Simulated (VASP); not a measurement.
# K2NaAsF6 (Fm-3m) in VASP: single point with PBEsol

Aim: the single point of K2NaAsF6 with PBEsol.

All numbers are computed with VASP 6.6.1; they aren't measurements. Logs are shortened: lines on timing, memory, paths and dates and some standing lists are left out, and cuts for length are marked.

## Step 1: The structure

It takes space group Fm-3m (No. 225, cubic). Conventional cell: a = 8.537 Å, b = 8.537 Å, c = 8.537 Å, α = 90.00°, β = 90.00°, γ = 90.00°. K (site symmetry -43m) has 12 F at 3.02 Å as nearest neighbours. Na (site symmetry m-3m) is surrounded by 6 F at 2.23 Å. As (site symmetry m-3m) has 6 F at 2.04 Å as nearest neighbours. F (site symmetry 4mm) is surrounded by 1 As at 2.04 Å and 1 Na at 2.23 Å.

The cell comes from a database or a generator and needn't be the stable form of this composition.

## Step 2: Single point, PBEsol

INCAR

```
SYSTEM = K2NaAsF6
PREC = Accurate
ENCUT = 520
EDIFF = 1E-7
ISMEAR = 0
SIGMA = 0.05
LREAL = .FALSE.
LASPH = .TRUE.
NELM = 80
ALGO = Normal
ISIF = 2
LWAVE = .FALSE.
LCHARG = .TRUE.
GGA = PS
LELF = .TRUE.
LVHAR = .TRUE.
NBANDS = 47
```

KPOINTS

```
Automatic mesh
0
G
  6 6 6
  0 0 0
```

POSCAR

```
K2NaAsF6
1.0
    0.0000000000      4.2682902665      4.2682902665
    4.2682902665      0.0000000000      4.2682902665
    4.2682902665      4.2682902665      0.0000000000
K Na As F
2 1 1 6
Direct
    0.2500000000      0.2500000000      0.2500000000
    0.7500000000      0.7500000000      0.7500000000
    0.5000000000      0.5000000000      0.5000000000
    0.0000000000      0.0000000000      0.0000000000
    0.2393469686      0.2393469686      0.7606530314
    0.2393469686      0.7606530314      0.7606530314
    0.7606530314      0.7606530314      0.2393469686
    0.2393469686      0.7606530314      0.2393469686
    0.7606530314      0.2393469686      0.7606530314
    0.7606530314      0.2393469686      0.2393469686
```

Potentials or basis: VASP PAW PBE potentials, release 64 (K_sv, Na_pv, As, F).

Run with:

```console
cat potpaw_PBE.64/K_sv/POTCAR potpaw_PBE.64/Na_pv/POTCAR potpaw_PBE.64/As/POTCAR potpaw_PBE.64/F/POTCAR > POTCAR
mpirun -np 1 vasp_std > vasp.out
```

OUTCAR:

```text
SYSTEM = K2NaAsF6
   PREC = Accurate
   ENCUT = 520
   EDIFF = 1E-7
   ISMEAR = 0
   LREAL = .FALSE.
   LASPH = .TRUE.
   NELM = 80
   ISIF = 2
   GGA = PS

 ion  position               nearest neighbor table
   1  0.250  0.250  0.250-
   2  0.750  0.750  0.750-
   3  0.500  0.500  0.500-   5 2.23   6 2.23   7 2.23   8 2.23   9 2.23  10 2.23
   4  0.000  0.000  0.000-   5 2.04   6 2.04   7 2.04   8 2.04   9 2.04  10 2.04
   5  0.239  0.239  0.761-   4 2.04   3 2.23
   6  0.239  0.761  0.761-   4 2.04   3 2.23
   7  0.761  0.761  0.239-   4 2.04   3 2.23
   8  0.239  0.761  0.239-   4 2.04   3 2.23
   9  0.761  0.239  0.761-   4 2.04   3 2.23
  10  0.761  0.239  0.239-   4 2.04   3 2.23

  LATTYP: Found a face centered cubic cell.
 ALAT       =     8.5365805330

  Lattice vectors:

 A1 = (   0.0000000000,   4.2682902665,   4.2682902665)
 A2 = (   4.2682902665,   0.0000000000,   4.2682902665)
 A3 = (   4.2682902665,   4.2682902665,   0.0000000000)

Analysis of symmetry for initial positions (statically):
=====================================================================
 Subroutine PRICEL returns:
 Original cell was already a primitive cell.

 Routine SETGRP: Setting up the symmetry group for a
 face centered cubic supercell.

 Subroutine GETGRP returns: Found 48 space group operations
 (whereof 48 operations were pure point group operations)
 out of a pool of 48 trial point group operations.

The static configuration has the point symmetry O_h .

Analysis of symmetry for dynamics (positions and initial velocities):
=====================================================================
 Subroutine PRICEL returns:
 Original cell was already a primitive cell.

 Routine SETGRP: Setting up the symmetry group for a
 face centered cubic supercell.

 Subroutine GETGRP returns: Found 48 space group operations
 (whereof 48 operations were pure point group operations)
 out of a pool of 48 trial point group operations.

The dynamic configuration has the point symmetry O_h .

 Subroutine INISYM returns: Found 48 space group operations
 (whereof 48 operations are pure point group operations),
 and found     1 'primitive' translations

----------------------------------------------------------------------------------------

                                     Primitive cell

  volume of cell :     155.5220

  direct lattice vectors                    reciprocal lattice vectors
     0.000000000  4.268290267  4.268290267    -0.117142923  0.117142923  0.117142923
     4.268290267  0.000000000  4.268290267     0.117142923 -0.117142923  0.117142923
     4.268290267  4.268290267  0.000000000     0.117142923  0.117142923 -0.117142923

  length of vectors
     6.036273983  6.036273983  6.036273983     0.202897495  0.202897495  0.202897495

  position of ions in fractional coordinates (direct lattice)
     0.250000000  0.250000000  0.250000000
     0.750000000  0.750000000  0.750000000
     0.500000000  0.500000000  0.500000000
     0.000000000  0.000000000  0.000000000
     0.239346969  0.239346969  0.760653031
     0.239346969  0.760653031  0.760653031
     0.760653031  0.760653031  0.239346969
     0.239346969  0.760653031  0.239346969
     0.760653031  0.239346969  0.760653031
     0.760653031  0.239346969  0.239346969

  ion indices of the primitive-cell ions
   primitive index   ion index
                 1           1
                 2           2
                 3           3
                 4           4
                 5           5
                 6           6
                 7           7
                 8           8
                 9           9
                10          10

----------------------------------------------------------------------------------------

 KPOINTS: Automatic mesh

Automatic generation of k-mesh.
 Grid dimensions read from file:
 generate k-points for:    6    6    6

 Generating k-lattice:

  Cartesian coordinates                     Fractional coordinates (reciprocal lattice)
    -0.019523821  0.019523821  0.019523821     0.166666667  0.000000000  0.000000000
     0.019523821 -0.019523821  0.019523821     0.000000000  0.166666667  0.000000000
     0.019523821  0.019523821 -0.019523821     0.000000000  0.000000000  0.166666667

  Length of vectors
     0.033816249  0.033816249  0.033816249

  Shift w.r.t. Gamma in fractional coordinates (k-lattice)
     0.000000000  0.000000000  0.000000000

 Subroutine IBZKPT returns following result:
 ===========================================

 Found     16 irreducible k-points:

 Following reciprocal coordinates:
            Coordinates               Weight
  0.000000  0.000000  0.000000      1.000000
  0.166667  0.000000  0.000000      8.000000
  0.333333  0.000000  0.000000      8.000000
  0.500000  0.000000  0.000000      4.000000
  0.166667  0.166667  0.000000      6.000000
  0.333333  0.166667  0.000000     24.000000
[... 8 lines left out ...]
 -0.333333  0.333333  0.166667     24.000000
 -0.333333  0.500000  0.166667     12.000000
   k-points           NKPTS =     16   k-points in BZ     NKDIM =     16   number of bands    NBANDS=     47
   number of dos      NEDOS =    301   number of ions     NIONS =     10
   total plane-waves  NPLWV = 110592
   dimension x,y,z NGX =    48 NGY =   48 NGZ =   48
   dimension x,y,z NGXF=    96 NGYF=   96 NGZF=   96
   ions per type =               2   1   1   6
   NGX,Y,Z   is equivalent  to a cutoff of  13.22, 13.22, 13.22 a.u.
   NGXF,Y,Z  is equivalent  to a cutoff of  26.44, 26.44, 26.44 a.u.
 SYSTEM =  K2NaAsF6
   PREC   = accura    normal or accurate (medium, high low for compatibility)
   ISTART =      0    job   : 0-new  1-cont  2-samecut
   ICHARG =      2    charge: 1-file 2-atom 10-const
   ISPIN  =      1    spin polarized calculation?
   LNONCOLLINEAR =      F non collinear calculations
   LSORBIT =      F    spin-orbit coupling
   LASPH  =      T    aspherical Exc in radial PAW
   ENCUT  =  520.0 eV  38.22 Ry    6.18 a.u.  11.22 11.22 11.22*2*pi/ulx,y,z
   NELM   =     80;   NELMIN=  2; NELMDL= -5     # of ELM steps
   EDIFF  = 0.1E-06   stopping-criterion for ELM
   LREAL  =      F    real-space projection
   EDIFFG = 0.1E-05   stopping-criterion for IOM
   NSW    =      0    number of steps for IOM
   IBRION =     -1    ionic relax: 0-MD 1-quasi-New 2-CG
   NFREE  =      0    steps in history (QN), initial steepest desc. (CG)
   ISIF   =      2    stress and relaxation
   ISYM   =      2    0-nonsym 1-usesym 2-fastsym
   POTIM  = 0.5000    time-step for ionic-motion
   TEBEG  =    0.0;   TEEND  =   0.0 temperature during run
   PSTRESS=    0.0 pullay stress
   NELECT =      72.0000    total number of electrons
   NUPDOWN=      -1.0000    fix difference up-down
   EMIN   =  10.00;   EMAX   =-10.00  energy-range for DOS
   EFERMI =   0.00;   METHOD = LEGACY
   ISMEAR =     0;   SIGMA  =   0.05  broadening in eV -4-tet -1-fermi 0-gaus
   EFERMI_NEDOS =   21; number of points for ismear=-14 and -15
   IALGO  =     38    algorithm
   IMIX   =      4    mixing-type and parameters
     AMIX     =   0.40;   BMIX     =  1.00
     AMIX_MAG =   1.60;   BMIX_MAG =  1.00
  volume/ion in A,a.u.               =      15.55       104.95
  Fermi-wavevector in a.u.,A,eV,Ry     =   1.266451  2.393245 21.822358  1.603898
  Thomas-Fermi vector in A             =   2.399651
   LORBIT       =      0    0 simple, 1 ext, 2 COOP (PROOUT), +10 PAW based schemes
   GGA     = PS    functional components
   LHFCALC =     F    Hartree Fock is set to
   AEXX    =    0.0000 exact exchange contribution
   IVDW    =     0    specifies the selected vdW correction
   LEPSILON=     F    determine dielectric tensor
   LRPA    =     F    only Hartree local field effects (RPA)
 non-spin polarized calculation
 Gauss-broadening in eV      SIGMA  =   0.05
  energy-cutoff  :      520.00
  volume of cell :      155.52
 maximum number of plane-waves:      4279
 NGX is ok and might be reduce to    48
   NGX = 23   NGY = 23   NGZ = 23

 number of electron      71.9999990 magnetization

 Free energy of the ion-electron system (eV)
  ---------------------------------------------------
  ext. energy  EPLUGINS =         0.00000000
  ---------------------------------------------------
  free energy    TOTEN  =       -45.79208021 eV

  energy without entropy =      -45.79208021  energy(sigma->0) =      -45.79208021

 E-fermi :   0.2835     XC(G=0):  -9.0756

 val. band max:        0.0305768393   @ k =  -0.3333   0.5000   0.1667
 cond. band min:       4.4921642763   @ k =   0.5000   0.0000   0.0000
 fundamental gap:      4.4615874370
 Fermi energy:         0.2835369420

 k-point     1 :       0.0000    0.0000    0.0000
  band No.  band energies     occupation
      1     -28.3171      2.00000
      2     -28.2955      2.00000
      3     -22.3732      2.00000
      4     -21.9762      2.00000
      5     -21.9762      2.00000
      6     -21.9762      2.00000
[... 39 lines left out ...]
     46       9.2714      0.00000
     47       9.2715      0.00000

 k-point     2 :       0.1667    0.0000    0.0000
  band No.  band energies     occupation
      1     -28.3153      2.00000
      2     -28.2966      2.00000
      3     -22.3798      2.00000
      4     -21.9646      2.00000
      5     -21.9557      2.00000
      6     -21.9557      2.00000
[... 39 lines left out ...]
     46       9.4212      0.00000
     47       9.4593      0.00000

 k-point     3 :       0.3333    0.0000    0.0000
  band No.  band energies     occupation
      1     -28.3106      2.00000
      2     -28.2999      2.00000
      3     -22.3926      2.00000
      4     -21.9431      2.00000
      5     -21.8992      2.00000
      6     -21.8992      2.00000
[... 639 lines left out ...]
     46       9.2554      0.00000
     47       9.5631      0.00000

 k-point    16 :      -0.3333    0.5000    0.1667
  band No.  band energies     occupation
      1     -28.3062      2.00000
      2     -28.3026      2.00000
      3     -22.3273      2.00000
      4     -21.9831      2.00000
      5     -21.9808      2.00000
      6     -21.9107      2.00000
[... 39 lines left out ...]
     46       9.3046      0.00000
     47       9.6129      0.00000

------------------------ aborting loop because EDIFF is reached ----------------------------------------

  FORCE on cell =-STRESS in cart. coord.  units (eV):
  Direction    XX          YY          ZZ          XY          YZ          ZX
  --------------------------------------------------------------------------------------
  -------------------------------------------------------------------------------------
  Total       -0.0858041     -0.0858041     -0.0858041      0.0000000      0.0000000     -0.0000000
  in kB       -0.8839477     -0.8839477     -0.8839477      0.0000000      0.0000000     -0.0000000
  external PRESSURE =      -0.8839477 kB  Pullay stress =       0.0000000 kB

 VOLUME and BASIS-vectors are now :
 -----------------------------------------------------------------------------
  energy-cutoff  :      520.00
  volume of cell :      155.52
      direct lattice vectors                 reciprocal lattice vectors
     0.000000000  4.268290267  4.268290267    -0.117142923  0.117142923  0.117142923
     4.268290267  0.000000000  4.268290267     0.117142923 -0.117142923  0.117142923
     4.268290267  4.268290267  0.000000000     0.117142923  0.117142923 -0.117142923

 POSITION                                       TOTAL-FORCE (eV/Angst)
 -----------------------------------------------------------------------------------
      2.13415      2.13415      2.13415         0.000000      0.000000     -0.000000
      6.40244      6.40244      6.40244        -0.000000     -0.000000      0.000000
      4.26829      4.26829      4.26829         0.000000      0.000000     -0.000000
      0.00000      0.00000      0.00000         0.000000      0.000000     -0.000000
      4.26829      4.26829      2.04320         0.000000      0.000000      0.012252
      6.49338      4.26829      4.26829        -0.012252      0.000000     -0.000000
      4.26829      4.26829      6.49338         0.000000      0.000000     -0.012252
      4.26829      2.04320      4.26829         0.000000      0.012252     -0.000000
      4.26829      6.49338      4.26829         0.000000     -0.012252     -0.000000
      2.04320      4.26829      4.26829         0.012252      0.000000     -0.000000
 -----------------------------------------------------------------------------------
    total drift:                                0.000000      0.000000      0.000000

  FREE ENERGIE OF THE ION-ELECTRON SYSTEM (eV)
  ---------------------------------------------------
  free  energy   TOTEN  =       -45.7920802115 eV

  energy  without entropy=      -45.7920802115  energy(sigma->0) =      -45.79208021
```

It took 4.4 min on 1 thread of AMD EPYC 7R43 (Zen 3), shared host; peak memory 0.34 GiB.

What came out:

* Free energy: -45.7921 eV
* Pressure: -0.1 GPa
* Largest force: 0.012 eV/Å
* Band gap on the k mesh: 4.46 eV, indirect (least direct gap 4.55 eV)

Forces in eV/Å, atoms in the order of the input:
```
K    0.000  0.000  0.000
K    0.000  0.000  0.000
Na   0.000  0.000  0.000
As   0.000  0.000  0.000
F    0.000  0.000  0.012
F   -0.012  0.000  0.000
F    0.000  0.000 -0.012
F    0.000  0.012  0.000
F    0.000 -0.012  0.000
F    0.012  0.000  0.000
```

Levels at points of the mesh, in eV from the valence-band top:
```tsv
k point	band 33	band 34	band 35	band 36	band 37	band 38	band 39	band 40
(0.00, 0.00, 0.00)	-2.50	-2.50	-2.50	-0.76	4.88	4.88	4.88	5.17
(0.50, 0.00, 0.00)	-2.72	-2.72	-2.67	-0.09	4.46	5.38	5.38	7.02
(0.50, 0.50, 0.00)	-2.98	-2.98	-2.52	-0.03	5.18	5.30	5.30	7.48
```

Caveat: the PAW data sets were made with another functional, which shifts forces and pressure a little.
